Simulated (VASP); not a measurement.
# CdAg (Pm-3m) in VASP: single point with PBEsol

Aim: the single point of CdAg with PBEsol.

Program: VASP 6.6.1. These are calculated values, not measurements. Logs are shortened: lines on timing, memory, paths and dates and some standing lists are left out, and cuts for length are marked.

**1. The cell of the first run**

It takes space group Pm-3m (No. 221, cubic). The conventional cell has a = 3.330 Å, b = 3.330 Å, c = 3.330 Å, α = 90.00°, β = 90.00°, γ = 90.00°. Cd (site symmetry m-3m) has 8 Ag at 2.88 Å and 6 Cd at 3.33 Å within 3.8 Å. Ag (site symmetry m-3m) has 8 Cd at 2.88 Å and 6 Ag at 3.33 Å within 3.8 Å.

**2. Single point, PBEsol, collinear spin, zero start**

INCAR reads:

```
SYSTEM = CdAg
PREC = Accurate
ENCUT = 500
EDIFF = 1E-6
ISMEAR = -1
SIGMA = 0.15
LREAL = .False.
LASPH = .True.
NELM = 200
ALGO = Normal
ISIF = 2
LWAVE = .False.
LCHARG = .True.
ISPIN = 2
MAGMOM = 0 0
LORBIT = 11
LMAXMIX = 4
GGA = PS
LELF = .True.
LVHAR = .True.
NBANDS = 22
GGA_COMPAT = .False.
```

KPOINTS reads:

```
Automatic mesh
0
Gamma
  7 7 7
  0 0 0
```

POSCAR reads:

```
CdAg
1.0
    3.3300000000      0.0000000000      0.0000000000
    0.0000000000      3.3300000000      0.0000000000
    0.0000000000      0.0000000000      3.3300000000
Cd Ag
1 1
Direct
    0.5000000000      0.5000000000      0.5000000000
    0.0000000000      0.0000000000      0.0000000000
```

Potentials or basis: VASP PAW PBE potentials, release 64 (Cd, Ag).

The run is started by

```console
cat potpaw_PBE.64/Cd/POTCAR potpaw_PBE.64/Ag/POTCAR > POTCAR
mpirun -np 1 vasp_std > vasp.out
```

OUTCAR:

```text
SYSTEM = CdAg
   PREC = Accurate
   ENCUT = 500
   EDIFF = 1E-6
   ISMEAR = -1
   LREAL = .False.
   LASPH = .True.
   NELM = 200
   ISIF = 2
   ISPIN = 2
   LORBIT = 11
   GGA = PS

 ion  position               nearest neighbor table
   1  0.500  0.500  0.500-   2 2.88   2 2.88   2 2.88   2 2.88   2 2.88   2 2.88   2 2.88   2 2.88

   2  0.000  0.000  0.000-   1 2.88   1 2.88   1 2.88   1 2.88   1 2.88   1 2.88   1 2.88   1 2.88

  LATTYP: Found a simple cubic cell.
 ALAT       =     3.3300000000

  Lattice vectors:

 A1 = (   3.3300000000,   0.0000000000,   0.0000000000)
 A2 = (   0.0000000000,   3.3300000000,   0.0000000000)
 A3 = (   0.0000000000,   0.0000000000,   3.3300000000)

Analysis of symmetry for initial positions (statically):
=====================================================================
 Subroutine PRICEL returns:
 Original cell was already a primitive cell.

 Routine SETGRP: Setting up the symmetry group for a
 simple cubic supercell.

 Subroutine GETGRP returns: Found 48 space group operations
 (whereof 48 operations were pure point group operations)
 out of a pool of 48 trial point group operations.

The static configuration has the point symmetry O_h .

Analysis of symmetry for dynamics (positions and initial velocities):
=====================================================================
 Subroutine PRICEL returns:
 Original cell was already a primitive cell.

 Routine SETGRP: Setting up the symmetry group for a
 simple cubic supercell.

 Subroutine GETGRP returns: Found 48 space group operations
 (whereof 48 operations were pure point group operations)
 out of a pool of 48 trial point group operations.

The dynamic configuration has the point symmetry O_h .

Analysis of structural, dynamic, and magnetic symmetry:
=====================================================================
 Subroutine PRICEL returns:
 Original cell was already a primitive cell.

 Routine SETGRP: Setting up the symmetry group for a
 simple cubic supercell.

 Subroutine GETGRP returns: Found 48 space group operations
 (whereof 48 operations were pure point group operations)
 out of a pool of 48 trial point group operations.

The overall configuration has the point symmetry O_h .

 Subroutine INISYM returns: Found 48 space group operations
 (whereof 48 operations are pure point group operations),
 and found     1 'primitive' translations

----------------------------------------------------------------------------------------

                                     Primitive cell

  volume of cell :      36.9260

  direct lattice vectors                    reciprocal lattice vectors
     3.330000000  0.000000000  0.000000000     0.300300300  0.000000000  0.000000000
     0.000000000  3.330000000  0.000000000     0.000000000  0.300300300  0.000000000
     0.000000000  0.000000000  3.330000000     0.000000000  0.000000000  0.300300300

  length of vectors
     3.330000000  3.330000000  3.330000000     0.300300300  0.300300300  0.300300300

  position of ions in fractional coordinates (direct lattice)
     0.500000000  0.500000000  0.500000000
     0.000000000  0.000000000  0.000000000

  ion indices of the primitive-cell ions
   primitive index   ion index
                 1           1
                 2           2

----------------------------------------------------------------------------------------

 KPOINTS: Automatic mesh

Automatic generation of k-mesh.
 Grid dimensions read from file:
 generate k-points for:    7    7    7

 Generating k-lattice:

  Cartesian coordinates                     Fractional coordinates (reciprocal lattice)
     0.042900043  0.000000000  0.000000000     0.142857143  0.000000000  0.000000000
     0.000000000  0.042900043  0.000000000     0.000000000  0.142857143  0.000000000
     0.000000000  0.000000000  0.042900043     0.000000000  0.000000000  0.142857143

  Length of vectors
     0.042900043  0.042900043  0.042900043

  Shift w.r.t. Gamma in fractional coordinates (k-lattice)
     0.000000000  0.000000000  0.000000000

 Subroutine IBZKPT returns following result:
 ===========================================

 Found     20 irreducible k-points:

 Following reciprocal coordinates:
            Coordinates               Weight
  0.000000  0.000000  0.000000      1.000000
  0.142857  0.000000  0.000000      6.000000
  0.285714  0.000000  0.000000      6.000000
  0.428571  0.000000  0.000000      6.000000
  0.142857  0.142857  0.000000     12.000000
  0.285714  0.142857  0.000000     24.000000
[... 12 lines left out ...]
  0.428571  0.428571  0.285714     24.000000
  0.428571  0.428571  0.428571      8.000000
   k-points           NKPTS =     20   k-points in BZ     NKDIM =     20   number of bands    NBANDS=     22
   number of dos      NEDOS =    301   number of ions     NIONS =      2
   total plane-waves  NPLWV =  13824
   dimension x,y,z NGX =    24 NGY =   24 NGZ =   24
   dimension x,y,z NGXF=    48 NGYF=   48 NGZF=   48
   ions per type =               1   1
   NGX,Y,Z   is equivalent  to a cutoff of  11.98, 11.98, 11.98 a.u.
   NGXF,Y,Z  is equivalent  to a cutoff of  23.96, 23.96, 23.96 a.u.
 SYSTEM =  CdAg
   PREC   = accura    normal or accurate (medium, high low for compatibility)
   ISTART =      0    job   : 0-new  1-cont  2-samecut
   ICHARG =      2    charge: 1-file 2-atom 10-const
   ISPIN  =      2    spin polarized calculation?
   LNONCOLLINEAR =      F non collinear calculations
   LSORBIT =      F    spin-orbit coupling
   LASPH  =      T    aspherical Exc in radial PAW
   ENCUT  =  500.0 eV  36.75 Ry    6.06 a.u.   6.07  6.07  6.07*2*pi/ulx,y,z
   NELM   =    200;   NELMIN=  2; NELMDL= -5     # of ELM steps
   EDIFF  = 0.1E-05   stopping-criterion for ELM
   LREAL  =      F    real-space projection
   EDIFFG = 0.1E-04   stopping-criterion for IOM
   NSW    =      0    number of steps for IOM
   IBRION =     -1    ionic relax: 0-MD 1-quasi-New 2-CG
   NFREE  =      0    steps in history (QN), initial steepest desc. (CG)
   ISIF   =      2    stress and relaxation
   ISYM   =      2    0-nonsym 1-usesym 2-fastsym
   POTIM  = 0.5000    time-step for ionic-motion
   TEBEG  =    0.0;   TEEND  =   0.0 temperature during run
   PSTRESS=    0.0 pullay stress
   NELECT =      23.0000    total number of electrons
   NUPDOWN=      -1.0000    fix difference up-down
   EMIN   =  10.00;   EMAX   =-10.00  energy-range for DOS
   EFERMI =   0.00;   METHOD = LEGACY
   ISMEAR =    -1;   SIGMA  =   0.15  broadening in eV -4-tet -1-fermi 0-gaus
   EFERMI_NEDOS =   21; number of points for ismear=-14 and -15
   IALGO  =     38    algorithm
   IMIX   =      4    mixing-type and parameters
     AMIX     =   0.40;   BMIX     =  1.00
     AMIX_MAG =   1.60;   BMIX_MAG =  1.00
  volume/ion in A,a.u.               =      18.46       124.59
  Fermi-wavevector in a.u.,A,eV,Ry     =   1.398105  2.642036 26.595286  1.954698
  Thomas-Fermi vector in A             =   2.521296
   LORBIT       =     11    0 simple, 1 ext, 2 COOP (PROOUT), +10 PAW based schemes
   GGA     = PS    functional components
   LHFCALC =     F    Hartree Fock is set to
   AEXX    =    0.0000 exact exchange contribution
   IVDW    =     0    specifies the selected vdW correction
   LEPSILON=     F    determine dielectric tensor
   LRPA    =     F    only Hartree local field effects (RPA)
 spin polarized calculation
  energy-cutoff  :      500.00
  volume of cell :       36.93
 maximum number of plane-waves:       947
   NGX = 13   NGY = 13   NGZ = 13

 number of electron      23.0000011 magnetization       0.0000037

 number of electron      23.0000011 magnetization      -0.0000028

 Free energy of the ion-electron system (eV)
  ---------------------------------------------------
  ext. energy  EPLUGINS =         0.00000000
  ---------------------------------------------------
  free energy    TOTEN  =        -4.67952064 eV

  energy without entropy =       -4.64693902  energy(sigma->0) =       -4.66322983

 E-fermi :   5.7434     XC(G=0): -12.0252

 val. band max:        5.6564406315   @ k =   0.2857   0.0000   0.0000
 cond. band min:       5.7503070309   @ k =   0.4286   0.2857   0.2857
 fundamental gap:      0.0938663994
 Fermi energy:         5.7434147715

 spin component 1

 k-point     1 :       0.0000    0.0000    0.0000
  band No.  band energies     occupation
      1      -3.7183      1.00000
      2      -3.7183      1.00000
      3      -3.1740      1.00000
      4      -3.0043      1.00000
      5      -3.0043      1.00000
      6      -3.0043      1.00000
[... 14 lines left out ...]
     21      26.4984      0.00000
     22      26.4984      0.00000
[... 451 lines left out ...]
 k-point    20 :       0.4286    0.4286    0.4286
  band No.  band energies     occupation
      1      -3.5141      1.00000
      2      -3.4700      1.00000
      3      -3.4700      1.00000
      4      -2.6661      1.00000
      5      -2.6661      1.00000
      6      -0.1244      1.00000
[... 14 lines left out ...]
     21      29.9225      0.00000
     22      31.3905      0.00000
 Fermi energy:         5.7434147715

 spin component 2

 k-point     1 :       0.0000    0.0000    0.0000
  band No.  band energies     occupation
      1      -3.7183      1.00000
      2      -3.7183      1.00000
      3      -3.1740      1.00000
      4      -3.0043      1.00000
      5      -3.0043      1.00000
      6      -3.0043      1.00000
[... 14 lines left out ...]
     21      26.4984      0.00000
     22      26.4984      0.00000
[... 452 lines left out ...]
  band No.  band energies     occupation
      1      -3.5141      1.00000
      2      -3.4700      1.00000
      3      -3.4700      1.00000
      4      -2.6661      1.00000
      5      -2.6661      1.00000
      6      -0.1244      1.00000
[... 14 lines left out ...]
     21      29.9225      0.00000
     22      31.3905      0.00000

------------------------ aborting loop because EDIFF is reached ----------------------------------------

  FORCE on cell =-STRESS in cart. coord.  units (eV):
  Direction    XX          YY          ZZ          XY          YZ          ZX
  --------------------------------------------------------------------------------------
  -------------------------------------------------------------------------------------
  Total       -0.3415547     -0.3415547     -0.3415547      0.0000000      0.0000000      0.0000000
  in kB      -14.8196566    -14.8196566    -14.8196566      0.0000000      0.0000000      0.0000000
  external PRESSURE =     -14.8196566 kB  Pullay stress =       0.0000000 kB

 VOLUME and BASIS-vectors are now :
 -----------------------------------------------------------------------------
  energy-cutoff  :      500.00
  volume of cell :       36.93
      direct lattice vectors                 reciprocal lattice vectors
     3.330000000  0.000000000  0.000000000     0.300300300  0.000000000  0.000000000
     0.000000000  3.330000000  0.000000000     0.000000000  0.300300300  0.000000000
     0.000000000  0.000000000  3.330000000     0.000000000  0.000000000  0.300300300

 POSITION                                       TOTAL-FORCE (eV/Angst)
 -----------------------------------------------------------------------------------
      1.66500      1.66500      1.66500         0.000000      0.000000      0.000000
      0.00000      0.00000      0.00000         0.000000      0.000000      0.000000
 -----------------------------------------------------------------------------------
    total drift:                                0.000000      0.000000     -0.000000

  FREE ENERGIE OF THE ION-ELECTRON SYSTEM (eV)
  ---------------------------------------------------
  free  energy   TOTEN  =        -4.6795206415 eV

  energy  without entropy=       -4.6469390174  energy(sigma->0) =       -4.66322983

 total charge

# of ion       s       p       d       tot
------------------------------------------
    1        0.488   0.349   9.489  10.327
    2        0.410   0.321   9.137   9.868
--------------------------------------------------
tot          0.898   0.670  18.626  20.194

 magnetization (x)

# of ion       s       p       d       tot
------------------------------------------
    1       -0.000   0.000  -0.000  -0.000
    2        0.000   0.000  -0.000   0.000
--------------------------------------------------
tot          0.000   0.000  -0.000  -0.000
```

Wall time 37 s (1 thread of AMD EPYC, shared host); peak memory 0.13 GiB.

Results:

| Quantity | Value |
| --- | --- |
| Free energy | -4.6795 eV |
| Pressure | -1.5 GPa |
| Net moment | 0.00 μB per cell |
| Valence electrons inside the program's atomic spheres | Cd 10.33; Ag 9.87 |

Levels at points of the mesh, in eV from the Fermi level:
Spin up:
```
           k point  band 7  band 8  band 9  band 10  band 11  band 12  band 13  band 14  band 15  band 16
(0.00, 0.00, 0.00)   -5.27   -5.27   -4.38    -4.38    -4.38     4.93     4.93     4.93     9.50    10.72
```
Spin down:
```
           k point  band 7  band 8  band 9  band 10  band 11  band 12  band 13  band 14  band 15  band 16
(0.00, 0.00, 0.00)   -5.27   -5.27   -4.38    -4.38    -4.38     4.93     4.93     4.93     9.50    10.72
```

Caveat: the PAW data sets were made with another functional, which shifts forces and pressure a little.
